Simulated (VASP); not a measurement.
# TiRh (P4/mmm) in VASP: notebook

The runs below take TiRh through single point, with r2SCAN.

Program: VASP 6.6.1. These are calculated values, not measurements. Logs are shortened: lines on timing, memory, paths and dates and some standing lists are left out, and cuts for length are marked.

### 1 The cell of the first run

The structure is tetragonal, space group P4/mmm (No. 123). The conventional cell has a = 2.949 Å, b = 2.949 Å, c = 3.384 Å, α = 90.00°, β = 90.00°, γ = 90.00°. Within 3.5 Å of Ti (site symmetry 4/mmm) lie 8 Rh at 2.69 Å and 6 Ti at 2.95 to 3.38 Å. Rh (site symmetry 4/mmm) has 8 Ti at 2.69 Å and 6 Rh at 2.95 to 3.38 Å within 3.5 Å.

### 2 Single point, r2SCAN

POSCAR

```
TiRh
1.0
    2.9489653120      0.0000000000      0.0000000000
    0.0000000000      2.9489653120      0.0000000000
    0.0000000000      0.0000000000      3.3842943333
Ti Rh
1 1
Direct
    0.5000000000      0.5000000000      0.5000000000
    0.0000000000      0.0000000000      0.0000000000
```

INCAR.step1

```
SYSTEM = TiRh
PREC     = Accurate       ! precision mode
ENCUT    = 520            ! plane-wave cutoff, eV
ISMEAR   = 0              ! smearing method
SIGMA    = 0.1            ! smearing width, eV
LREAL    = .FALSE.        ! projectors in reciprocal space
LASPH    = .TRUE.         ! aspherical terms in the spheres
NELM     = 80             ! most SCF steps
NBANDS   = 20             ! bands
GGA      = PE             ! functional
ALGO     = Normal         ! electronic algorithm
EDIFF    = 1E-4           ! SCF threshold, eV
LWAVE    = .TRUE.         ! write WAVECAR
LCHARG   = .FALSE.        ! write CHGCAR
```

INCAR.step2

```
SYSTEM = TiRh
PREC     = Accurate       ! precision mode
ENCUT    = 520            ! plane-wave cutoff, eV
EDIFF    = 1E-6           ! SCF threshold, eV
ISMEAR   = 0              ! smearing method
SIGMA    = 0.1            ! smearing width, eV
LREAL    = .FALSE.        ! projectors in reciprocal space
LASPH    = .TRUE.         ! aspherical terms in the spheres
NELM     = 80             ! most SCF steps
ALGO     = Normal         ! electronic algorithm
ISIF     = 2              ! what is computed and relaxed
LWAVE    = .FALSE.        ! write WAVECAR
LCHARG   = .FALSE.        ! write CHGCAR
METAGGA  = R2SCAN         ! meta-GGA
LMIXTAU  = .TRUE.       
NBANDS   = 20             ! bands
ISTART   = 1
```

KPOINTS

```
Automatic mesh
0
G
  14 14 12
  0 0 0
```

Potentials or basis: VASP PAW PBE potentials, release 64 (Ti_sv, Rh_pv).

Command:

```console
$ cat potpaw_PBE.64/Ti_sv/POTCAR potpaw_PBE.64/Rh_pv/POTCAR > POTCAR
$ cp INCAR.step1 INCAR
$ mpirun -np 1 vasp_std > vasp.out
$ cp INCAR.step2 INCAR
$ mpirun -np 1 vasp_std > vasp.out
```

OUTCAR:

```text
SYSTEM = TiRh
   PREC = Accurate
   ENCUT = 520
   EDIFF = 1E-6
   ISMEAR = 0
   LREAL = .FALSE.
   LASPH = .TRUE.
   NELM = 80
   ISIF = 2
   METAGGA = R2SCAN
   ISTART = 1

 ion  position               nearest neighbor table
   1  0.500  0.500  0.500-   2 2.69   2 2.69   2 2.69   2 2.69   2 2.69   2 2.69   2 2.69   2 2.69

   2  0.000  0.000  0.000-   1 2.69   1 2.69   1 2.69   1 2.69   1 2.69   1 2.69   1 2.69   1 2.69

  LATTYP: Found a simple tetragonal cell.
 ALAT       =     2.9489653120
 C/A-ratio  =     1.1476209366

  Lattice vectors:

 A1 = (   2.9489653120,   0.0000000000,   0.0000000000)
 A2 = (   0.0000000000,   2.9489653120,   0.0000000000)
 A3 = (   0.0000000000,   0.0000000000,   3.3842943333)

Analysis of symmetry for initial positions (statically):
=====================================================================
 Subroutine PRICEL returns:
 Original cell was already a primitive cell.

 Routine SETGRP: Setting up the symmetry group for a
 simple tetragonal supercell.

 Subroutine GETGRP returns: Found 16 space group operations
 (whereof 16 operations were pure point group operations)
 out of a pool of 16 trial point group operations.

The static configuration has the point symmetry D_4h.

Analysis of symmetry for dynamics (positions and initial velocities):
=====================================================================
 Subroutine PRICEL returns:
 Original cell was already a primitive cell.

 Routine SETGRP: Setting up the symmetry group for a
 simple tetragonal supercell.

 Subroutine GETGRP returns: Found 16 space group operations
 (whereof 16 operations were pure point group operations)
 out of a pool of 16 trial point group operations.

The dynamic configuration has the point symmetry D_4h.

 Subroutine INISYM returns: Found 16 space group operations
 (whereof 16 operations are pure point group operations),
 and found     1 'primitive' translations

----------------------------------------------------------------------------------------

                                     Primitive cell

  volume of cell :      29.4312

  direct lattice vectors                    reciprocal lattice vectors
     2.948965312  0.000000000  0.000000000     0.339101988  0.000000000  0.000000000
     0.000000000  2.948965312  0.000000000     0.000000000  0.339101988  0.000000000
     0.000000000  0.000000000  3.384294333     0.000000000  0.000000000  0.295482574

  length of vectors
     2.948965312  2.948965312  3.384294333     0.339101988  0.339101988  0.295482574

  position of ions in fractional coordinates (direct lattice)
     0.500000000  0.500000000  0.500000000
[... 72 lines left out ...]
   ISPIN  =      1    spin polarized calculation?
   LNONCOLLINEAR =      F non collinear calculations
   LSORBIT =      F    spin-orbit coupling
   LASPH  =      T    aspherical Exc in radial PAW
   ENCUT  =  520.0 eV  38.22 Ry    6.18 a.u.   5.48  5.48  6.29*2*pi/ulx,y,z
   NELM   =     80;   NELMIN=  2; NELMDL=  0     # of ELM steps
   EDIFF  = 0.1E-05   stopping-criterion for ELM
   LREAL  =      F    real-space projection
[... 7 lines left out ...]
   TEBEG  =    0.0;   TEEND  =   0.0 temperature during run
   PSTRESS=    0.0 pullay stress
   NELECT =      27.0000    total number of electrons
   NUPDOWN=      -1.0000    fix difference up-down
   EMIN   =  10.00;   EMAX   =-10.00  energy-range for DOS
   EFERMI =   0.00;   METHOD = LEGACY
   ISMEAR =     0;   SIGMA  =   0.10  broadening in eV -4-tet -1-fermi 0-gaus
   EFERMI_NEDOS =   21; number of points for ismear=-14 and -15
   IALGO  =     38    algorithm
   IMIX   =      4    mixing-type and parameters
     AMIX     =   0.40;   BMIX     =  1.00
     AMIX_MAG =   1.60;   BMIX_MAG =  1.00
  volume/ion in A,a.u.               =      14.72        99.31
  Fermi-wavevector in a.u.,A,eV,Ry     =   1.590719  3.006024 34.428025  2.530388
  Thomas-Fermi vector in A             =   2.689371
   LORBIT       =      0    0 simple, 1 ext, 2 COOP (PROOUT), +10 PAW based schemes
   METAGGA = R2SCAN    functional components
   LHFCALC =     F    Hartree Fock is set to
   AEXX    =    0.0000 exact exchange contribution
   IVDW    =     0    specifies the selected vdW correction
   LEPSILON=     F    determine dielectric tensor
   LRPA    =     F    only Hartree local field effects (RPA)
 non-spin polarized calculation
 Gauss-broadening in eV      SIGMA  =   0.10
  energy-cutoff  :      520.00
  volume of cell :       29.43
 maximum number of plane-waves:       813
 NGX is ok and might be reduce to    24
   NGX = 11   NGY = 11   NGZ = 13

 number of electron      27.0000003 magnetization

 Free energy of the ion-electron system (eV)
  ---------------------------------------------------
  ext. energy  EPLUGINS =         0.00000000
  ---------------------------------------------------
  free energy    TOTEN  =       -38.68940606 eV

  energy without entropy =      -38.67450527  energy(sigma->0) =      -38.68195567

 E-fermi :  10.9511     XC(G=0): -14.0541

 val. band max:       10.9486010006   @ k =   0.4286   0.1429   0.0833
 cond. band min:      10.9593297677   @ k =   0.4286   0.0714   0.2500
 fundamental gap:      0.0107287671
 Fermi energy:        10.9511336915

 k-point     1 :       0.0000    0.0000    0.0000
  band No.  band energies     occupation
      1     -48.9348      2.00000
      2     -37.3371      2.00000
      3     -37.2909      2.00000
      4     -37.2909      2.00000
      5     -24.0794      2.00000
      6     -23.9577      2.00000
[... 541 lines left out ...]
     19      16.5388      0.00000
     20      22.5344      0.00000

 [... further k-points ...]

------------------------ aborting loop because EDIFF is reached ----------------------------------------

  FORCE on cell =-STRESS in cart. coord.  units (eV):
  Direction    XX          YY          ZZ          XY          YZ          ZX
  --------------------------------------------------------------------------------------
  -------------------------------------------------------------------------------------
  Total        0.1510522      0.1510522      0.1729487      0.0000000      0.0000000      0.0000000
  in kB        8.2229963      8.2229963      9.4150013      0.0000000      0.0000000      0.0000000
  external PRESSURE =       8.6203313 kB  Pullay stress =       0.0000000 kB

 VOLUME and BASIS-vectors are now :
 -----------------------------------------------------------------------------
  energy-cutoff  :      520.00
  volume of cell :       29.43
      direct lattice vectors                 reciprocal lattice vectors
     2.948965312  0.000000000  0.000000000     0.339101988  0.000000000  0.000000000
     0.000000000  2.948965312  0.000000000     0.000000000  0.339101988  0.000000000
     0.000000000  0.000000000  3.384294333     0.000000000  0.000000000  0.295482574

 POSITION                                       TOTAL-FORCE (eV/Angst)
 -----------------------------------------------------------------------------------
      1.47448      1.47448      1.69215         0.000000      0.000000      0.000000
      0.00000      0.00000      0.00000         0.000000      0.000000      0.000000
 -----------------------------------------------------------------------------------
    total drift:                                0.000000      0.000000     -0.000000

  FREE ENERGIE OF THE ION-ELECTRON SYSTEM (eV)
  ---------------------------------------------------
  free  energy   TOTEN  =       -38.6894060612 eV

  energy  without entropy=      -38.6745052710  energy(sigma->0) =      -38.68195567
```

Wall time 4.7 min (1 thread of AMD EPYC 9R45 (Zen 5), shared host); peak memory 0.24 GiB.

Results:

```yaml
Free_energy: -38.6894 eV
Pressure: 0.9 GPa
Band_gap_on_the_k_mesh: zero (an odd number of electrons rules out a gap without spin polarisation)
```

Caveat: the PAW data sets were made with another functional, which shifts forces and pressure a little.

### 3 Single point, r2SCAN

POSCAR is that of step 2.

INCAR.step1

```
PREC = Accurate
ENCUT = 520
ISMEAR = 1
SIGMA = 0.2
LREAL = F
LASPH = T
NELM = 80
NBANDS = 20
GGA = PE
ALGO = Normal
EDIFF = 1E-4
LWAVE = T
LCHARG = F
```

INCAR.step2

```
PREC = Accurate
ENCUT = 520
EDIFF = 1E-6
ISMEAR = 1
SIGMA = 0.2
LREAL = F
LASPH = T
NELM = 80
ALGO = Normal
ISIF = 2
LWAVE = F
LCHARG = F
METAGGA = R2SCAN
LMIXTAU = T
NBANDS = 20
ISTART = 1
```

KPOINTS

```
regular mesh
0
Gamma
  16 16 14
```

Potentials or basis: VASP PAW PBE potentials, release 64 (Ti_sv, Rh_pv).

Command:

```console
$ cat potpaw_PBE.64/Ti_sv/POTCAR potpaw_PBE.64/Rh_pv/POTCAR > POTCAR
$ cp INCAR.step1 INCAR
$ mpirun -np 1 vasp_std > vasp.out
$ cp INCAR.step2 INCAR
$ mpirun -np 1 vasp_std > vasp.out
```

Run time: 6.6 min. Hardware: 1 thread of AMD EPYC 9R45 (Zen 5), shared host; peak memory 0.3 GiB.

The run converged. Its results:

| Item | Value |
| --- | --- |
| Free energy | -38.6861 eV |
| Pressure | 0.9 GPa |
| Band gap on the k mesh | zero (an odd number of electrons rules out a gap without spin polarisation) |

Stress tensor (GPa, compression positive):
```
0.81 0.00 0.00
0.00 0.81 0.00
0.00 0.00 1.04
```

Levels at points of the mesh, in eV from the Fermi level:
```csv
k point,band 9,band 10,band 11,band 12,band 13,band 14,band 15,band 16,band 17,band 18
"(0.00, 0.00, 0.00)",-5.57,-5.38,-2.62,-2.62,-1.80,0.30,1.42,2.72,2.80,2.80
"(0.50, 0.00, 0.00)",-4.02,-3.39,-3.36,-2.62,-1.83,-0.88,-0.30,0.75,1.43,1.70
"(0.50, 0.50, 0.00)",-5.28,-4.53,-4.53,-0.30,0.88,1.53,1.53,2.30,3.00,3.00
"(0.00, 0.00, 0.50)",-4.44,-4.13,-2.39,-2.39,-1.44,-1.32,-0.70,0.93,0.93,2.14
"(0.50, 0.00, 0.50)",-5.36,-3.44,-3.26,-1.55,0.26,0.44,0.47,0.78,2.73,2.76
"(0.50, 0.50, 0.50)",-4.16,-4.16,-2.22,-1.62,-1.62,-1.12,-0.28,2.45,3.11,9.24
```

Caveat: the PAW data sets were made with another functional, which shifts forces and pressure a little.
